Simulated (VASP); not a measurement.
# Y2CI2 (P-3m1) in VASP: single point with PBE+D3(BJ)

Aim: the single point of Y2CI2 with PBE+D3(BJ).

Everything below comes from runs of VASP 6.6.1. Logs are shortened: lines on timing, memory, paths and dates and some standing lists are left out, and cuts for length are marked.

## Step 1: The crystal as given

It takes space group P-3m1 (No. 164, trigonal). Conventional cell: a = 3.828 Å, b = 3.828 Å, c = 10.387 Å, α = 90.00°, β = 90.00°, γ = 120.00°. Y (site symmetry 3m) has 3 C at 2.57 Å as nearest neighbours. Around C (site symmetry -3m) lie 6 Y at 2.57 Å. I (site symmetry 3m) is surrounded by 3 Y at 3.09 Å.

The cell comes from a database or a generator and needn't be the stable form of this composition.

## Step 2: Single point, PBE+D3(BJ)

Contents of INCAR:

```
SYSTEM = Y2CI2
ALGO = Fast
EDIFF = 1E-6
ENCUT = 520
GGA = PE
ISIF = 2
ISMEAR = 0
IVDW = 12
LASPH = .TRUE.
LCHARG = .TRUE.
LELF = .TRUE.
LREAL = .FALSE.
LVHAR = .TRUE.
LWAVE = .FALSE.
NBANDS = 28
NELM = 100
PREC = Accurate
SIGMA = 0.02
```

Contents of KPOINTS:

```
k-points
0
G
  12 12 4
  0 0 0
```

Contents of POSCAR:

```
Y2CI2
1.0
    3.8279190935      0.0000000000      0.0000000000
   -1.9139595468      3.3150751786      0.0000000000
    0.0000000000      0.0000000000     10.3872440739
Y C I
2 1 2
Direct
    0.3333333333      0.6666666667      0.1257354702
    0.6666666667      0.3333333333      0.8742645298
    0.0000000000      0.0000000000      0.0000000000
    0.3333333333      0.6666666667      0.6667710293
    0.6666666667      0.3333333333      0.3332289707
```

Potentials or basis: VASP PAW PBE potentials, release 64 (Y_sv, C, I).

Launch:

```bash
> cat potpaw_PBE.64/Y_sv/POTCAR potpaw_PBE.64/C/POTCAR potpaw_PBE.64/I/POTCAR > POTCAR
> mpirun -np 1 vasp_std > vasp.out
```

OUTCAR:

```text
SYSTEM = Y2CI2
   EDIFF = 1E-6
   ENCUT = 520
   GGA = PE
   ISIF = 2
   ISMEAR = 0
   IVDW = 12
   LASPH = .TRUE.
   LREAL = .FALSE.
   NELM = 100
   PREC = Accurate
 IVDW          = 12

 ion  position               nearest neighbor table
   1  0.333  0.667  0.126-   3 2.57   3 2.57   3 2.57   5 3.09   5 3.09   5 3.09   2 3.42   2 3.42
                             2 3.42
   2  0.667  0.333  0.874-   3 2.57   3 2.57   3 2.57   4 3.09   4 3.09   4 3.09   1 3.42   1 3.42
                             1 3.42
   3  0.000  0.000  0.000-   1 2.57   2 2.57   2 2.57   1 2.57   2 2.57   1 2.57
   4  0.333  0.667  0.667-   2 3.09   2 3.09   2 3.09
   5  0.667  0.333  0.333-   1 3.09   1 3.09   1 3.09

  LATTYP: Found a hexagonal cell.
 ALAT       =     3.8279190935
 C/A-ratio  =     2.7135484894

  Lattice vectors:

 A1 = (   3.8279190935,   0.0000000000,   0.0000000000)
 A2 = (  -1.9139595468,   3.3150751786,   0.0000000000)
 A3 = (   0.0000000000,   0.0000000000,  10.3872440739)

Analysis of symmetry for initial positions (statically):
=====================================================================
 Subroutine PRICEL returns:
 Original cell was already a primitive cell.

 Routine SETGRP: Setting up the symmetry group for a
 hexagonal supercell.

 Subroutine GETGRP returns: Found 12 space group operations
 (whereof 12 operations were pure point group operations)
 out of a pool of 24 trial point group operations.

The static configuration has the point symmetry D_3d.

Analysis of symmetry for dynamics (positions and initial velocities):
=====================================================================
 Subroutine PRICEL returns:
 Original cell was already a primitive cell.

 Routine SETGRP: Setting up the symmetry group for a
 hexagonal supercell.

 Subroutine GETGRP returns: Found 12 space group operations
 (whereof 12 operations were pure point group operations)
 out of a pool of 24 trial point group operations.

The dynamic configuration has the point symmetry D_3d.

 Subroutine INISYM returns: Found 12 space group operations
 (whereof 12 operations are pure point group operations),
 and found     1 'primitive' translations

----------------------------------------------------------------------------------------

                                     Primitive cell

  volume of cell :     131.8125

  direct lattice vectors                    reciprocal lattice vectors
     3.827919093  0.000000000  0.000000000     0.261238541  0.150826142  0.000000000
    -1.913959547  3.315075179  0.000000000     0.000000000  0.301652284  0.000000000
     0.000000000  0.000000000 10.387244074     0.000000000  0.000000000  0.096271927

  length of vectors
     3.827919093  3.827919094 10.387244074     0.301652284  0.301652284  0.096271927

  position of ions in fractional coordinates (direct lattice)
     0.333333333  0.666666667  0.125735470
     0.666666667  0.333333333  0.874264530
     0.000000000  0.000000000  0.000000000
     0.333333333  0.666666667  0.666771029
     0.666666667  0.333333333  0.333228971

  ion indices of the primitive-cell ions
   primitive index   ion index
                 1           1
                 2           2
                 3           3
                 4           4
                 5           5

----------------------------------------------------------------------------------------

 KPOINTS: k-points

Automatic generation of k-mesh.
 Grid dimensions read from file:
 generate k-points for:   12   12    4

 Generating k-lattice:

  Cartesian coordinates                     Fractional coordinates (reciprocal lattice)
     0.021769878  0.012568845  0.000000000     0.083333333 -0.000000000  0.000000000
     0.000000000  0.025137690  0.000000000     0.000000000  0.083333333  0.000000000
     0.000000000  0.000000000  0.024067982     0.000000000  0.000000000  0.250000000

  Length of vectors
     0.025137690  0.025137690  0.024067982

  Shift w.r.t. Gamma in fractional coordinates (k-lattice)
     0.000000000  0.000000000  0.000000000

 Subroutine IBZKPT returns following result:
 ===========================================

 Found     69 irreducible k-points:

 Following reciprocal coordinates:
            Coordinates               Weight
  0.000000  0.000000  0.000000      1.000000
  0.083333  0.000000  0.000000      6.000000
  0.166667  0.000000  0.000000      6.000000
  0.250000  0.000000  0.000000      6.000000
  0.333333  0.000000  0.000000      6.000000
  0.416667  0.000000  0.000000      6.000000
[... 16 lines left out ...]
  0.166667  0.000000  0.250000      6.000000
  0.000000  0.166667  0.250000      6.000000
 [... further k-points ...]
   k-points           NKPTS =     69   k-points in BZ     NKDIM =     69   number of bands    NBANDS=     28
   number of dos      NEDOS =    301   number of ions     NIONS =      5
   total plane-waves  NPLWV =  62720
   dimension x,y,z NGX =    28 NGY =   28 NGZ =   80
   dimension x,y,z NGXF=    56 NGYF=   56 NGZF=  160
   ions per type =               2   1   2
   NGX,Y,Z   is equivalent  to a cutoff of  12.16, 12.16, 12.80 a.u.
   NGXF,Y,Z  is equivalent  to a cutoff of  24.32, 24.32, 25.61 a.u.
 SYSTEM =  Y2CI2
   PREC   = accura    normal or accurate (medium, high low for compatibility)
   ISTART =      0    job   : 0-new  1-cont  2-samecut
   ICHARG =      2    charge: 1-file 2-atom 10-const
   ISPIN  =      1    spin polarized calculation?
   LNONCOLLINEAR =      F non collinear calculations
   LSORBIT =      F    spin-orbit coupling
   LASPH  =      T    aspherical Exc in radial PAW
   ENCUT  =  520.0 eV  38.22 Ry    6.18 a.u.   7.12  7.12 19.31*2*pi/ulx,y,z
   NELM   =    100;   NELMIN=  2; NELMDL= -5     # of ELM steps
   EDIFF  = 0.1E-05   stopping-criterion for ELM
   LREAL  =      F    real-space projection
[... 7 lines left out ...]
   TEBEG  =    0.0;   TEEND  =   0.0 temperature during run
   PSTRESS=    0.0 pullay stress
   NELECT =      40.0000    total number of electrons
   NUPDOWN=      -1.0000    fix difference up-down
   EMIN   =  10.00;   EMAX   =-10.00  energy-range for DOS
   EFERMI =   0.00;   METHOD = LEGACY
   ISMEAR =     0;   SIGMA  =   0.02  broadening in eV -4-tet -1-fermi 0-gaus
   EFERMI_NEDOS =   21; number of points for ismear=-14 and -15
   IALGO  =     68    algorithm
   IMIX   =      4    mixing-type and parameters
     AMIX     =   0.40;   BMIX     =  1.00
     AMIX_MAG =   1.60;   BMIX_MAG =  1.00
  volume/ion in A,a.u.               =      26.36       177.90
  Fermi-wavevector in a.u.,A,eV,Ry     =   1.100127  2.078938 16.466840  1.210279
  Thomas-Fermi vector in A             =   2.236533
   LORBIT       =      0    0 simple, 1 ext, 2 COOP (PROOUT), +10 PAW based schemes
   GGA     = PE    functional components
   LHFCALC =     F    Hartree Fock is set to
   AEXX    =    0.0000 exact exchange contribution
   IVDW    =    12    specifies the selected vdW correction
   LEPSILON=     F    determine dielectric tensor
   LRPA    =     F    only Hartree local field effects (RPA)
 non-spin polarized calculation
 RMM-DIIS sequential band-by-band and
 Gauss-broadening in eV      SIGMA  =   0.02
  energy-cutoff  :      520.00
  volume of cell :      131.81
 maximum number of plane-waves:      3588
   NGX = 15   NGY = 15   NGZ = 39

 number of electron      40.0000000 magnetization

 Free energy of the ion-electron system (eV)
  ---------------------------------------------------
  ext. energy  EPLUGINS =         0.00000000
  ---------------------------------------------------
  free energy    TOTEN  =       -30.07816723 eV

  energy without entropy =      -30.07816723  energy(sigma->0) =      -30.07816723

 E-fermi :   4.3539     XC(G=0):  -9.5269

 val. band max:        4.2742755695   @ k =   0.0000   0.0000   0.0000
 cond. band min:       4.6565100068   @ k =   0.5000   0.0000   0.0000
 fundamental gap:      0.3822344373
 Fermi energy:         4.3539160306

 k-point     1 :       0.0000    0.0000    0.0000
  band No.  band energies     occupation
      1     -37.4721      2.00000
      2     -37.4135      2.00000
      3     -17.7584      2.00000
      4     -17.3734      2.00000
      5     -17.3734      2.00000
      6     -17.3589      2.00000
[... 20 lines left out ...]
     27       8.4812      0.00000
     28       8.6076      0.00000

 k-point     2 :       0.0833    0.0000    0.0000
  band No.  band energies     occupation
      1     -37.4699      2.00000
      2     -37.4130      2.00000
      3     -17.7510      2.00000
      4     -17.4176      2.00000
      5     -17.3810      2.00000
      6     -17.3365      2.00000
[... 20 lines left out ...]
     27       8.6172      0.00000
     28       8.7328      0.00000

 k-point     3 :       0.1667    0.0000    0.0000
  band No.  band energies     occupation
      1     -37.4635      2.00000
      2     -37.4118      2.00000
      3     -17.7319      2.00000
      4     -17.4878      2.00000
      5     -17.4006      2.00000
      6     -17.3629      2.00000
[... 20 lines left out ...]
     27       9.1003      0.00000
     28       9.2015      0.00000

 k-point     4 :       0.2500    0.0000    0.0000
  band No.  band energies     occupation
      1     -37.4543      2.00000
      2     -37.4106      2.00000
      3     -17.7110      2.00000
      4     -17.5681      2.00000
      5     -17.4255      2.00000
      6     -17.4127      2.00000
[... 578 lines left out ...]
     27       8.6496      0.00000
     28       8.7459      0.00000

 k-point    23 :       0.1667    0.0000    0.2500
  band No.  band energies     occupation
      1     -37.4635      2.00000
      2     -37.4118      2.00000
      3     -17.7318      2.00000
      4     -17.4878      2.00000
      5     -17.4006      2.00000
      6     -17.3629      2.00000
[... 20 lines left out ...]
     27       9.0820      0.00000
     28       9.1012      0.00000

 k-point    24 :       0.0000    0.1667    0.2500
  band No.  band energies     occupation
      1     -37.4635      2.00000
      2     -37.4118      2.00000
      3     -17.7318      2.00000
      4     -17.4878      2.00000
      5     -17.4006      2.00000
      6     -17.3629      2.00000
[... 20 lines left out ...]
     27       9.0691      0.00000
     28       9.3644      0.00000

 [... further k-points ...]

------------------------ aborting loop because EDIFF is reached ----------------------------------------

 Edisp (eV)   -1.69343

 E8    (eV) :    -0.8000

  FORCE on cell =-STRESS in cart. coord.  units (eV):
  Direction    XX          YY          ZZ          XY          YZ          ZX
  --------------------------------------------------------------------------------------
  -------------------------------------------------------------------------------------
  Total      -0.04789    -0.04789    -0.05345     0.00000     0.00000     0.00000
  in kB      -0.58216    -0.58216    -0.64974     0.00000     0.00000     0.00000
  external pressure =       -0.60 kB  Pullay stress =        0.00 kB

 VOLUME and BASIS-vectors are now :
 -----------------------------------------------------------------------------
  energy-cutoff  :      520.00
  volume of cell :      131.81
      direct lattice vectors                 reciprocal lattice vectors
     3.827919093  0.000000000  0.000000000     0.261238541  0.150826142  0.000000000
    -1.913959547  3.315075179  0.000000000     0.000000000  0.301652284  0.000000000
     0.000000000  0.000000000 10.387244074     0.000000000  0.000000000  0.096271927

 POSITION                                       TOTAL-FORCE (eV/Angst)
 -----------------------------------------------------------------------------------
     -0.00000      2.21005      1.30605        -0.000000      0.000000     -0.006658
      1.91396      1.10503      9.08120         0.000000     -0.000000      0.006658
      0.00000      0.00000      0.00000        -0.000000      0.000000      0.000000
     -0.00000      2.21005      6.92591         0.000000      0.000000     -0.001344
      1.91396      1.10503      3.46133         0.000000      0.000000      0.001344
 -----------------------------------------------------------------------------------
    total drift:                               -0.000000      0.000000      0.000000

  FREE ENERGIE OF THE ION-ELECTRON SYSTEM (eV)
  ---------------------------------------------------
  free  energy   TOTEN  =       -31.7715928754 eV

  energy  without entropy=      -31.7715928754  energy(sigma->0) =      -31.77159288
```

It took 5.7 min on 1 thread of Intel Xeon Platinum 8488C (Sapphire Rapids), shared host; peak memory 0.44 GiB.

Results:

```
Free energy                : -31.7716 eV
Pressure                   : -0.1 GPa
Largest force              : 0.007 eV/Å
Band gap on the k mesh     : 0.38 eV, indirect (least direct gap 0.83 eV)
Dispersion energy per atom : -0.339 eV
```

Forces in eV/Å, atoms in the order of the input:
```
Y    0.000  0.000 -0.007
Y    0.000  0.000  0.007
C    0.000  0.000  0.000
I    0.000  0.000 -0.001
I    0.000  0.000  0.001
```

Levels at points of the mesh, in eV from the valence-band top:
```csv
k point,band 18,band 19,band 20,band 21,band 22,band 23
"(0.00, 0.00, 0.00)",-0.78,0.00,0.00,2.33,2.33,2.56
"(0.50, 0.00, 0.00)",-1.54,-0.61,-0.44,0.38,3.64,4.07
"(0.00, 0.00, 0.50)",-0.75,-0.09,-0.09,2.34,2.34,2.71
"(0.50, 0.00, 0.50)",-1.74,-0.64,-0.39,0.46,3.56,3.79
```

Caveat: spin-orbit coupling is left out, which moves the levels of the heavy elements.
